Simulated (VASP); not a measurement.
# CsGe (Cmcm) in VASP: a series of runs

The runs below take CsGe through single point, with PBEsol.

Program: VASP 6.6.1. These are calculated values, not measurements. Logs are shortened: lines on timing, memory, paths and dates and some standing lists are left out, and cuts for length are marked.

## 1. The cell of the first run

It takes space group Cmcm (No. 63, orthorhombic). Conventional cell: a = 5.503 Å, b = 13.276 Å, c = 4.265 Å, α = 90.00°, β = 90.00°, γ = 90.00°. Within 4.8 Å of Cs (site symmetry m2m) lie 7 Ge at 3.68 to 3.90 Å and 8 Cs at 4.27 to 4.47 Å. Ge (site symmetry m2m) has 2 Ge at 2.63 Å within 3.5 Å.

## 2. Single point, PBEsol (strained)

Input file INCAR:

```
SYSTEM = CsGe
PREC = Accurate
ENCUT = 520
EDIFF = 1E-6
ISMEAR = 0
SIGMA = 0.1
LREAL = .FALSE.
LASPH = .TRUE.
NELM = 100
ALGO = Normal
ISIF = 2
LWAVE = .FALSE.
LCHARG = .FALSE.
GGA = PS
NBANDS = 31
```

Input file KPOINTS:

```
Automatic mesh
0
G
  8 8 10
  0 0 0
```

Input file POSCAR:

```
CsGe
1.0
    2.7514615409     -6.6378649064      0.0000000000
    2.7514615409      6.6378649064      0.0000000000
    0.0000000000      0.0000000000      4.2652799046
Cs Ge
2 2
Direct
    0.6480998780      0.3519001220      0.7500000000
    0.3519001220      0.6480998780      0.2500000000
    0.9417902837      0.0582097163      0.7500000000
    0.0582097163      0.9417902837      0.2500000000
```

Potentials or basis: VASP PAW PBE potentials, release 64 (Cs_sv, Ge_d).

Command:

```sh
$ cat potpaw_PBE.64/Cs_sv/POTCAR potpaw_PBE.64/Ge_d/POTCAR > POTCAR
$ mpirun -np 1 vasp_std > vasp.out
```

OUTCAR:

```text
SYSTEM = CsGe
   PREC = Accurate
   ENCUT = 520
   EDIFF = 1E-6
   ISMEAR = 0
   LREAL = .FALSE.
   LASPH = .TRUE.
   NELM = 100
   ISIF = 2
   GGA = PS

 ion  position               nearest neighbor table
   1  0.648  0.352  0.750-
   2  0.352  0.648  0.250-
   3  0.942  0.058  0.750-   4 2.63   4 2.63
   4  0.058  0.942  0.250-   3 2.63   3 2.63

  LATTYP: Found a base centered orthorhombic cell.
 ALAT       =     5.5029230818
 B/A-ratio  =     2.4124868939
 C/A-ratio  =     0.7750934987

  Lattice vectors:

 A1 = (   2.7514615409,  -6.6378649064,   0.0000000000)
 A2 = (   2.7514615409,   6.6378649064,   0.0000000000)
 A3 = (   0.0000000000,   0.0000000000,   4.2652799046)

Analysis of symmetry for initial positions (statically):
=====================================================================
 Subroutine PRICEL returns:
 Original cell was already a primitive cell.

 Routine SETGRP: Setting up the symmetry group for a
 base centered orthorhombic supercell.

 Subroutine GETGRP returns: Found  8 space group operations
 (whereof  4 operations were pure point group operations)
 out of a pool of  8 trial point group operations.

The static configuration has the point symmetry C_2h.
 The point group associated with its full space group is D_2h.

Analysis of symmetry for dynamics (positions and initial velocities):
=====================================================================
 Subroutine PRICEL returns:
 Original cell was already a primitive cell.

 Routine SETGRP: Setting up the symmetry group for a
 base centered orthorhombic supercell.

 Subroutine GETGRP returns: Found  8 space group operations
 (whereof  4 operations were pure point group operations)
 out of a pool of  8 trial point group operations.

The dynamic configuration has the point symmetry C_2h.
 The point group associated with its full space group is D_2h.

 Subroutine INISYM returns: Found  8 space group operations
 (whereof  4 operations are pure point group operations),
 and found     1 'primitive' translations

----------------------------------------------------------------------------------------

                                     Primitive cell

  volume of cell :     155.8007

  direct lattice vectors                    reciprocal lattice vectors
     2.751461541 -6.637864906  0.000000000     0.181721602 -0.075325426  0.000000000
     2.751461541  6.637864906  0.000000000     0.181721602  0.075325426  0.000000000
     0.000000000  0.000000000  4.265279905     0.000000000  0.000000000  0.234451202

  length of vectors
     7.185526503  7.185526503  4.265279905     0.196714668  0.196714668  0.234451202

  position of ions in fractional coordinates (direct lattice)
     0.648099878  0.351900122  0.750000000
     0.351900122  0.648099878  0.250000000
     0.941790284  0.058209716  0.750000000
     0.058209716  0.941790284  0.250000000

  ion indices of the primitive-cell ions
   primitive index   ion index
                 1           1
                 2           2
                 3           3
                 4           4

----------------------------------------------------------------------------------------

 KPOINTS: Automatic mesh

Automatic generation of k-mesh.
 Grid dimensions read from file:
 generate k-points for:    8    8   10

 Generating k-lattice:

  Cartesian coordinates                     Fractional coordinates (reciprocal lattice)
     0.022715200 -0.009415678  0.000000000     0.125000000  0.000000000  0.000000000
     0.022715200  0.009415678  0.000000000     0.000000000  0.125000000  0.000000000
     0.000000000  0.000000000  0.023445120     0.000000000  0.000000000  0.100000000

  Length of vectors
     0.024589333  0.024589333  0.023445120

  Shift w.r.t. Gamma in fractional coordinates (k-lattice)
     0.000000000  0.000000000  0.000000000

 Subroutine IBZKPT returns following result:
 ===========================================

 Found    126 irreducible k-points:

 Following reciprocal coordinates:
            Coordinates               Weight
  0.000000  0.000000  0.000000      1.000000
  0.125000 -0.000000  0.000000      4.000000
  0.250000 -0.000000  0.000000      4.000000
  0.375000  0.000000  0.000000      4.000000
  0.500000 -0.000000  0.000000      2.000000
  0.125000  0.125000  0.000000      2.000000
[... 16 lines left out ...]
  0.125000 -0.000000  0.100000      8.000000
  0.250000 -0.000000  0.100000      8.000000
 [... further k-points ...]
   k-points           NKPTS =    126   k-points in BZ     NKDIM =    126   number of bands    NBANDS=     31
   number of dos      NEDOS =    301   number of ions     NIONS =      4
   total plane-waves  NPLWV =  93312
   dimension x,y,z NGX =    54 NGY =   54 NGZ =   32
   dimension x,y,z NGXF=   108 NGYF=  108 NGZF=   64
   ions per type =               2   2
   NGX,Y,Z   is equivalent  to a cutoff of  12.49, 12.49, 12.47 a.u.
   NGXF,Y,Z  is equivalent  to a cutoff of  24.99, 24.99, 24.94 a.u.
[... 47 lines left out ...]
   NGX = 27   NGY = 27   NGZ = 15

 number of electron      45.9999981 magnetization

 Free energy of the ion-electron system (eV)
  ---------------------------------------------------
  ext. energy  EPLUGINS =         0.00000000
  ---------------------------------------------------
  free energy    TOTEN  =       -12.05326834 eV

  energy without entropy =      -12.04188219  energy(sigma->0) =      -12.04757527

 E-fermi :   2.4770     XC(G=0):  -8.4742

 val. band max:        2.4765346066   @ k =  -0.1250   0.1250   0.4000
 cond. band min:       2.4824941279   @ k =  -0.3750   0.1250   0.0000
 fundamental gap:      0.0059595213
 Fermi energy:         2.4769737540

 k-point     1 :       0.0000    0.0000    0.0000
  band No.  band energies     occupation
      1     -21.3233      2.00000
      2     -21.3147      2.00000
      3     -21.2952      2.00000
      4     -21.2719      2.00000
      5     -21.2616      2.00000
      6     -21.2457      2.00000
[... 23 lines left out ...]
     30       6.6516      0.00000
     31       7.0100      0.00000

 k-point     2 :       0.1250   -0.0000    0.0000
  band No.  band energies     occupation
      1     -21.3233      2.00000
      2     -21.3147      2.00000
      3     -21.2952      2.00000
      4     -21.2719      2.00000
      5     -21.2615      2.00000
      6     -21.2458      2.00000
[... 23 lines left out ...]
     30       6.6816      0.00000
     31       6.7587      0.00000

 k-point     3 :       0.2500   -0.0000    0.0000
  band No.  band energies     occupation
      1     -21.3232      2.00000
      2     -21.3147      2.00000
      3     -21.2952      2.00000
      4     -21.2719      2.00000
      5     -21.2614      2.00000
      6     -21.2460      2.00000
[... 23 lines left out ...]
     30       6.3857      0.00000
     31       6.8561      0.00000

 k-point     4 :       0.3750    0.0000    0.0000
  band No.  band energies     occupation
      1     -21.3231      2.00000
      2     -21.3147      2.00000
      3     -21.2952      2.00000
      4     -21.2720      2.00000
      5     -21.2612      2.00000
      6     -21.2463      2.00000
[... 23 lines left out ...]
     30       6.5198      0.00000
     31       6.8579      0.00000

 k-point     5 :       0.5000   -0.0000    0.0000
  band No.  band energies     occupation
      1     -21.3230      2.00000
      2     -21.3147      2.00000
      3     -21.2952      2.00000
      4     -21.2720      2.00000
      5     -21.2612      2.00000
      6     -21.2464      2.00000
[... 23 lines left out ...]
     30       6.6241      0.00000
     31       6.7008      0.00000
[... 542 lines left out ...]
     30       6.8843      0.00000
     31       7.2176      0.00000

 k-point    22 :       0.0000    0.0000    0.1000
  band No.  band energies     occupation
      1     -21.3230      2.00000
      2     -21.3163      2.00000
      3     -21.2951      2.00000
      4     -21.2730      2.00000
      5     -21.2601      2.00000
      6     -21.2450      2.00000
[... 23 lines left out ...]
     30       6.6427      0.00000
     31       6.9979      0.00000

 k-point    23 :       0.1250   -0.0000    0.1000
  band No.  band energies     occupation
      1     -21.3230      2.00000
      2     -21.3163      2.00000
      3     -21.2951      2.00000
      4     -21.2730      2.00000
      5     -21.2600      2.00000
      6     -21.2451      2.00000
[... 23 lines left out ...]
     30       6.7748      0.00000
     31       6.8799      0.00000

 k-point    24 :       0.2500   -0.0000    0.1000
  band No.  band energies     occupation
      1     -21.3229      2.00000
      2     -21.3163      2.00000
      3     -21.2952      2.00000
      4     -21.2731      2.00000
      5     -21.2599      2.00000
      6     -21.2453      2.00000
[... 23 lines left out ...]
     30       6.6829      0.00000
     31       7.1457      0.00000

 [... further k-points ...]

------------------------ aborting loop because EDIFF is reached ----------------------------------------

  FORCE on cell =-STRESS in cart. coord.  units (eV):
  Direction    XX          YY          ZZ          XY          YZ          ZX
  --------------------------------------------------------------------------------------
  -------------------------------------------------------------------------------------
  Total        0.8896602     -0.4747078     -2.7841290      0.0000000     -0.0000000      0.0000000
  in kB        9.1488261     -4.8816601    -28.6306068      0.0000000     -0.0000000      0.0000000
  external PRESSURE =      -8.1211469 kB  Pullay stress =       0.0000000 kB

 VOLUME and BASIS-vectors are now :
 -----------------------------------------------------------------------------
  energy-cutoff  :      520.00
  volume of cell :      155.80
      direct lattice vectors                 reciprocal lattice vectors
     2.751461541 -6.637864906  0.000000000     0.181721602 -0.075325426  0.000000000
     2.751461541  6.637864906  0.000000000     0.181721602  0.075325426  0.000000000
     0.000000000  0.000000000  4.265279905     0.000000000  0.000000000  0.234451202

 POSITION                                       TOTAL-FORCE (eV/Angst)
 -----------------------------------------------------------------------------------
      2.75146     -1.96613      3.19896         0.000000     -0.097368     -0.000000
      2.75146      1.96613      1.06632         0.000000      0.097368     -0.000000
      2.75146     -5.86509      3.19896         0.000000     -0.882312      0.000000
      2.75146      5.86509      1.06632         0.000000      0.882312     -0.000000
 -----------------------------------------------------------------------------------
    total drift:                               -0.000000      0.000000     -0.000000

  FREE ENERGIE OF THE ION-ELECTRON SYSTEM (eV)
  ---------------------------------------------------
  free  energy   TOTEN  =       -12.0532683423 eV

  energy  without entropy=      -12.0418821906  energy(sigma->0) =      -12.04757527
```

Wall time 8.6 min (1 thread of Intel Xeon Platinum 8375C at 2.90GHz (Ice Lake), shared host); peak memory 0.65 GiB.

Results:

| Item | Value |
| --- | --- |
| Free energy | -12.0533 eV |
| Pressure | -0.8 GPa |
| Largest force | 0.882 eV/Å |
| Band gap on the k mesh | zero (bands 23 and 24 overlap by 0.71 eV) |

Forces in eV/Å, atoms in the order of the input:
```
Cs   0.000 -0.097  0.000
Cs   0.000  0.097  0.000
Ge   0.000 -0.882  0.000
Ge   0.000  0.882  0.000
```

Levels at points of the mesh, in eV from the Fermi level:
```
           k point  band 20  band 21  band 22  band 23  band 24  band 25  band 26  band 27
(0.00, 0.00, 0.00)    -5.19    -1.08    -0.69    -0.49     0.87     2.29     2.29     2.30
(0.50, 0.00, 0.00)    -4.84    -1.76    -0.88    -0.02     0.37     1.61     2.41     3.16
(0.50, 0.50, 0.00)    -5.28    -1.02    -0.75    -0.31     0.61     1.41     2.19     2.40
(0.00, 0.00, 0.50)    -7.22    -1.35    -1.35    -0.46    -0.46     1.65     1.65     3.71
(0.50, 0.00, 0.50)    -7.34    -1.39    -1.39    -0.12    -0.12     2.42     2.42     3.51
(0.50, 0.50, 0.50)    -7.14    -1.54    -1.54    -0.23    -0.23     2.37     2.37     2.47
```

Caveat: the cell differs from its parent crystal (strained); the PAW data sets were made with another functional, which shifts forces and pressure a little; spin-orbit coupling is left out, which moves the levels of the heavy elements.

## 3. Single point, PBEsol (strained)

Input file INCAR:

```
PREC = Accurate ; ENCUT = 520
EDIFF = 1E-6 ; ISMEAR = 0
SIGMA = 0.1 ; LREAL = False
LASPH = True ; NELM = 100
ALGO = Normal ; ISIF = 2
LWAVE = False ; LCHARG = True
GGA = PS ; LELF = True
LVHAR = True ; NBANDS = 31
```

Input file KPOINTS:

```
regular mesh
0
Gamma
  8 8 10
```

Input file POSCAR:

```
CsGe
1.0
    2.9566017312     -6.5558772968      0.0000000000
    2.9566017312      6.5558772968      0.0000000000
    0.0000000000      0.0000000000      4.1132491452
Cs Ge
2 2
Direct
    0.6493522173      0.3506477827      0.7500000000
    0.3506477827      0.6493522173      0.2500000000
    0.9505141537      0.0494858463      0.7500000000
    0.0494858463      0.9505141537      0.2500000000
```

Potentials or basis: VASP PAW PBE potentials, release 64 (Cs_sv, Ge_d).

Command:

```sh
$ cat potpaw_PBE.64/Cs_sv/POTCAR potpaw_PBE.64/Ge_d/POTCAR > POTCAR
$ mpirun -np 1 vasp_std > vasp.out
```

It took 8 min on 1 thread of Intel Xeon Platinum 8375C at 2.90GHz (Ice Lake), shared host; peak memory 0.66 GiB.

It converged, with:

```
Free energy            : -12.1557 eV
Pressure               : -0.3 GPa
Largest force          : 0.601 eV/Å
Band gap on the k mesh : zero (bands 23 and 24 overlap by 1.00 eV)
```

Forces on the atoms (eV/Å):
```
Cs   0.000  0.012  0.000
Cs   0.000 -0.012  0.000
Ge   0.000  0.601  0.000
Ge   0.000 -0.601  0.000
```

Stress tensor (GPa, compression positive):
```
-1.05  0.00  0.00
 0.00  0.54  0.00
 0.00  0.00 -0.35
```

Levels at points of the mesh, in eV from the Fermi level:
| k point | band 19 | band 20 | band 21 | band 22 | band 23 | band 24 | band 25 | band 26 | band 27 | band 28 |
| --- | --- | --- | --- | --- | --- | --- | --- | --- | --- | --- |
| (0.00, 0.00, 0.00) | -9.31 | -4.80 | -1.82 | -1.38 | -0.67 | 0.63 | 1.90 | 2.05 | 2.29 | 3.47 |
| (0.50, 0.00, 0.00) | -9.07 | -4.56 | -2.27 | -1.47 | 0.03 | 0.53 | 1.17 | 1.85 | 3.25 | 3.30 |
| (0.50, 0.50, 0.00) | -9.30 | -4.90 | -1.76 | -1.42 | -0.13 | 0.47 | 1.07 | 1.83 | 2.30 | 2.89 |
| (0.00, 0.00, 0.50) | -7.88 | -7.88 | -1.49 | -1.49 | -0.76 | -0.76 | 1.56 | 1.56 | 3.13 | 3.13 |
| (0.50, 0.00, 0.50) | -7.89 | -7.89 | -1.58 | -1.58 | -0.42 | -0.42 | 2.09 | 2.09 | 3.09 | 3.09 |
| (0.50, 0.50, 0.50) | -7.81 | -7.81 | -1.62 | -1.62 | -0.53 | -0.53 | 1.85 | 1.85 | 2.62 | 2.62 |

Caveat: the cell differs from its parent crystal (strained); the PAW data sets were made with another functional, which shifts forces and pressure a little; spin-orbit coupling is left out, which moves the levels of the heavy elements.

## 4. Single point, PBEsol (strained)

Input file INCAR:

```
SYSTEM = CsGe
PREC = Accurate
ENCUT = 520
EDIFF = 1E-7
ISMEAR = 0
SIGMA = 0.1
LREAL = .False.
LASPH = .True.
NELM = 100
ALGO = Normal
ISIF = 2
LWAVE = .False.
LCHARG = .False.
GGA = PS
NBANDS = 31
```

Input file KPOINTS:

```
regular mesh
0
Gamma
  8 8 10
  0 0 0
```

Input file POSCAR:

```
CsGe
1.0
    2.8508605538     -7.1699303312      0.0000000000
    2.8508605538      7.1699303312      0.0000000000
    0.0000000000      0.0000000000      4.1284357140
Cs Ge
2 2
Direct
    0.6541973530      0.3458026470      0.7500000000
    0.3458026470      0.6541973530      0.2500000000
    0.9478558907      0.0521441093      0.7500000000
    0.0521441093      0.9478558907      0.2500000000
```

Command:

```sh
$ cat potpaw_PBE.64/Cs_sv/POTCAR potpaw_PBE.64/Ge_d/POTCAR > POTCAR
$ mpirun -np 1 vasp_std > vasp.out
```

It took 9.4 min on 1 thread of Intel Xeon Platinum 8375C at 2.90GHz (Ice Lake), shared host; peak memory 0.7 GiB.

The run converged. Its results:

| Property | Result |
| --- | --- |
| Free energy | -12.1259 eV |
| Pressure | -1.6 GPa |
| Largest force | 0.507 eV/Å |
| Band gap on the k mesh | zero (bands 23 and 24 overlap by 0.49 eV) |

Forces in eV/Å, atoms in the order of the input:
```
Cs   0.000  0.206  0.000
Cs   0.000 -0.206  0.000
Ge   0.000 -0.507  0.000
Ge   0.000  0.507  0.000
```

Stress tensor (GPa, compression positive):
```
-1.13  0.00  0.00
 0.00 -2.09  0.00
 0.00  0.00 -1.73
```

Levels at points of the mesh, in eV from the Fermi level:
| k point | band 21 | band 22 | band 23 | band 24 | band 25 | band 26 |
| --- | --- | --- | --- | --- | --- | --- |
| (0.00, 0.00, 0.00) | -1.30 | -0.71 | -0.59 | 1.09 | 1.90 | 2.02 |
| (0.50, 0.00, 0.00) | -1.91 | -0.67 | 0.04 | 0.58 | 1.66 | 1.96 |
| (0.50, 0.50, 0.00) | -1.28 | -0.62 | -0.32 | 0.69 | 1.27 | 2.05 |
| (0.00, 0.00, 0.50) | -1.33 | -1.33 | -0.27 | -0.27 | 1.50 | 1.50 |
| (0.50, 0.00, 0.50) | -1.45 | -1.45 | -0.19 | -0.19 | 2.35 | 2.35 |
| (0.50, 0.50, 0.50) | -1.45 | -1.45 | -0.10 | -0.10 | 1.91 | 1.91 |

Caveat: the cell differs from its parent crystal (strained); the PAW data sets were made with another functional, which shifts forces and pressure a little; spin-orbit coupling is left out, which moves the levels of the heavy elements.

## 5. Summary

```csv
cell,gap on the mesh (eV),pressure (GPa),largest force (eV/Å)
"a = 7.186, b = 7.186, c = 4.265 Å, angles 90.0, 90.0, 135.0°, 4 atoms, atomic positions A",none,-0.8,0.88
"a = 7.192, b = 7.192, c = 4.113 Å, angles 90.0, 90.0, 131.5°, 4 atoms, atomic positions B",none,-0.3,0.60
"a = 7.716, b = 7.716, c = 4.128 Å, angles 90.0, 90.0, 136.6°, 4 atoms, atomic positions C",none,-1.6,0.51
```

Alike in all rows: task single point; level PBEsol; potentials or basis VASP PAW PBE potentials, release 64 (Cs_sv, Ge_d); no spin polarisation; k mesh 8 × 8 × 10; cutoff (eV) 520; smearing gaussian 0.1 eV.

Caveats: the PAW data sets were made with another functional, which shifts forces and pressure a little; spin-orbit coupling is left out, which moves the levels of the heavy elements.

Total energies depend on the potentials used, so only differences within one code and one set of settings carry meaning.
